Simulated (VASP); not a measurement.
The system is CeB2Rh3.

```xyz
6
Lattice="5.4990 0.0000 0.0000 -2.7495 4.7623 0.0000 0.0000 0.0000 3.0850" Properties=species:S:1:pos:R:3 pbc="T T T"
Ce    0.0000    0.0000    0.0000
Rh   -1.3747    2.3811    1.5425
Rh    1.3747    2.3811    1.5425
Rh    2.7495    0.0000    1.5425
B     2.7495    1.5874    0.0000
B     0.0000    3.1748    0.0000
```

Base run:

| Quantity | Value |
| --- | --- |
| Program | VASP 6.6.1 |
| Functional | AM05 |
| Potentials or basis | VASP PAW PBE potentials, release 64 (Ce, Rh_pv, B) |
| Cutoff | 520 eV |
| k mesh | 6 × 6 × 9 |
| Occupations | fermi-dirac, width 0.05 eV |
| Spin | collinear spin, ferromagnetic start |
| Starting moments | [1.0, 0.6, 0.6, 0.6, 0.0, 0.0] μB |

Its results: net moment 0.55 μB per cell.

After a change of settings the same cell gave: net moment 0.00 μB per cell. Which change was it?
A. functional from AM05 to PBE; occupations from fermi-dirac, width 0.05 eV to gaussian, width 0.011 eV
B. functional from AM05 to revPBE; further incar settings from ALGO = Fast; EDIFF = 1e-06 to ALGO = Normal; EDIFF = 1e-07; NBANDS = 44
C. functional from AM05 to RPBE; further incar settings from ALGO = Fast; EDIFF = 1e-06 to ALGO = Normal; EDIFF = 1e-06

B.

Caveats: the magnetic or orbital state may not be the lowest.

Time and hardware: 6 timed runs behind this (inputs of 6 atoms) took 6 to 33 min of wall time each (median 12 min), on one MPI rank of Intel Xeon 6975P-C (Granite Rapids) or Intel Xeon Platinum 8488C (Sapphire Rapids). For example: PBE single point, 6 min; AM05 band structure, 33 min. The times give a sense of scale, and aren't a controlled comparison. The hosts were shared with other jobs.
